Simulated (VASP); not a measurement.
Write the native input for VASP 6.6.1 that does the following.

```yaml
Task: single point
Functional: r2SCAN
Potentials_or_basis: VASP PAW PBE potentials, release 64 (Zr_sv, Hg)
Cutoff: 520 eV
k_mesh: 8 × 8 × 8
Occupations: fermi-dirac, width 0.1 eV
Spin: no spin polarisation
Dipole_correction: no
Further_INCAR_settings: ALGO = Normal; EDIFF = 1e-07; NBANDS = 32
```

Crystal: ZrHg3.

```
CELL_PARAMETERS angstrom
4.49657 0.00000 0.00000
0.00000 4.49657 0.00000
0.00000 0.00000 4.49657
ATOMIC_POSITIONS crystal
Zr 0.00000 0.00000 0.00000
Hg 0.00000 0.50000 0.50000
Hg 0.50000 0.00000 0.50000
Hg 0.50000 0.50000 0.00000
```

One way to write it, as run:

POSCAR

```
ZrHg3
1.0
    4.4965694700      0.0000000000      0.0000000000
    0.0000000000      4.4965694700      0.0000000000
    0.0000000000      0.0000000000      4.4965694700
Zr Hg
1 3
Direct
    0.0000000000      0.0000000000      0.0000000000
    0.0000000000      0.5000000000      0.5000000000
    0.5000000000      0.0000000000      0.5000000000
    0.5000000000      0.5000000000      0.0000000000
```

INCAR.step1

```
SYSTEM = ZrHg3
PREC = Accurate ; ENCUT = 520
ISMEAR = -1 ; SIGMA = 0.1
LREAL = .False. ; LASPH = .True.
NELM = 80 ; NBANDS = 32
GGA = PE ; ALGO = Normal
EDIFF = 1E-4 ; LWAVE = .True.
LCHARG = .False.
```

INCAR.step2

```
SYSTEM = ZrHg3
PREC = Accurate ; ENCUT = 520
EDIFF = 1E-7 ; ISMEAR = -1
SIGMA = 0.1 ; LREAL = .False.
LASPH = .True. ; NELM = 80
ALGO = Normal ; ISIF = 2
LWAVE = .False. ; LCHARG = .True.
METAGGA = R2SCAN ; LMIXTAU = .True.
LELF = .True. ; LVHAR = .True.
NBANDS = 32 ; ISTART = 1
```

KPOINTS

```
Automatic mesh
0
Gamma
  8 8 8
  0 0 0
```

Potentials or basis: VASP PAW PBE potentials, release 64 (Zr_sv, Hg).

Run with:

```sh
$ cat potpaw_PBE.64/Zr_sv/POTCAR potpaw_PBE.64/Hg/POTCAR > POTCAR
$ cp INCAR.step1 INCAR
$ mpirun -np 1 vasp_std > vasp.out
$ cp INCAR.step2 INCAR
$ mpirun -np 1 vasp_std > vasp.out
```

Results of the run:

The pressure is -4.3 GPa and the band gap on the k mesh is zero (bands 24 and 25 overlap by 2.04 eV).

Caveat: the cell stands under tension; the PAW data sets were made with another functional, which shifts forces and pressure a little; spin-orbit coupling is left out, which moves the levels of the heavy elements.

It took 9.3 min on 1 thread of Intel Xeon 8259CL, on a shared host, peak memory 0.27 GiB.
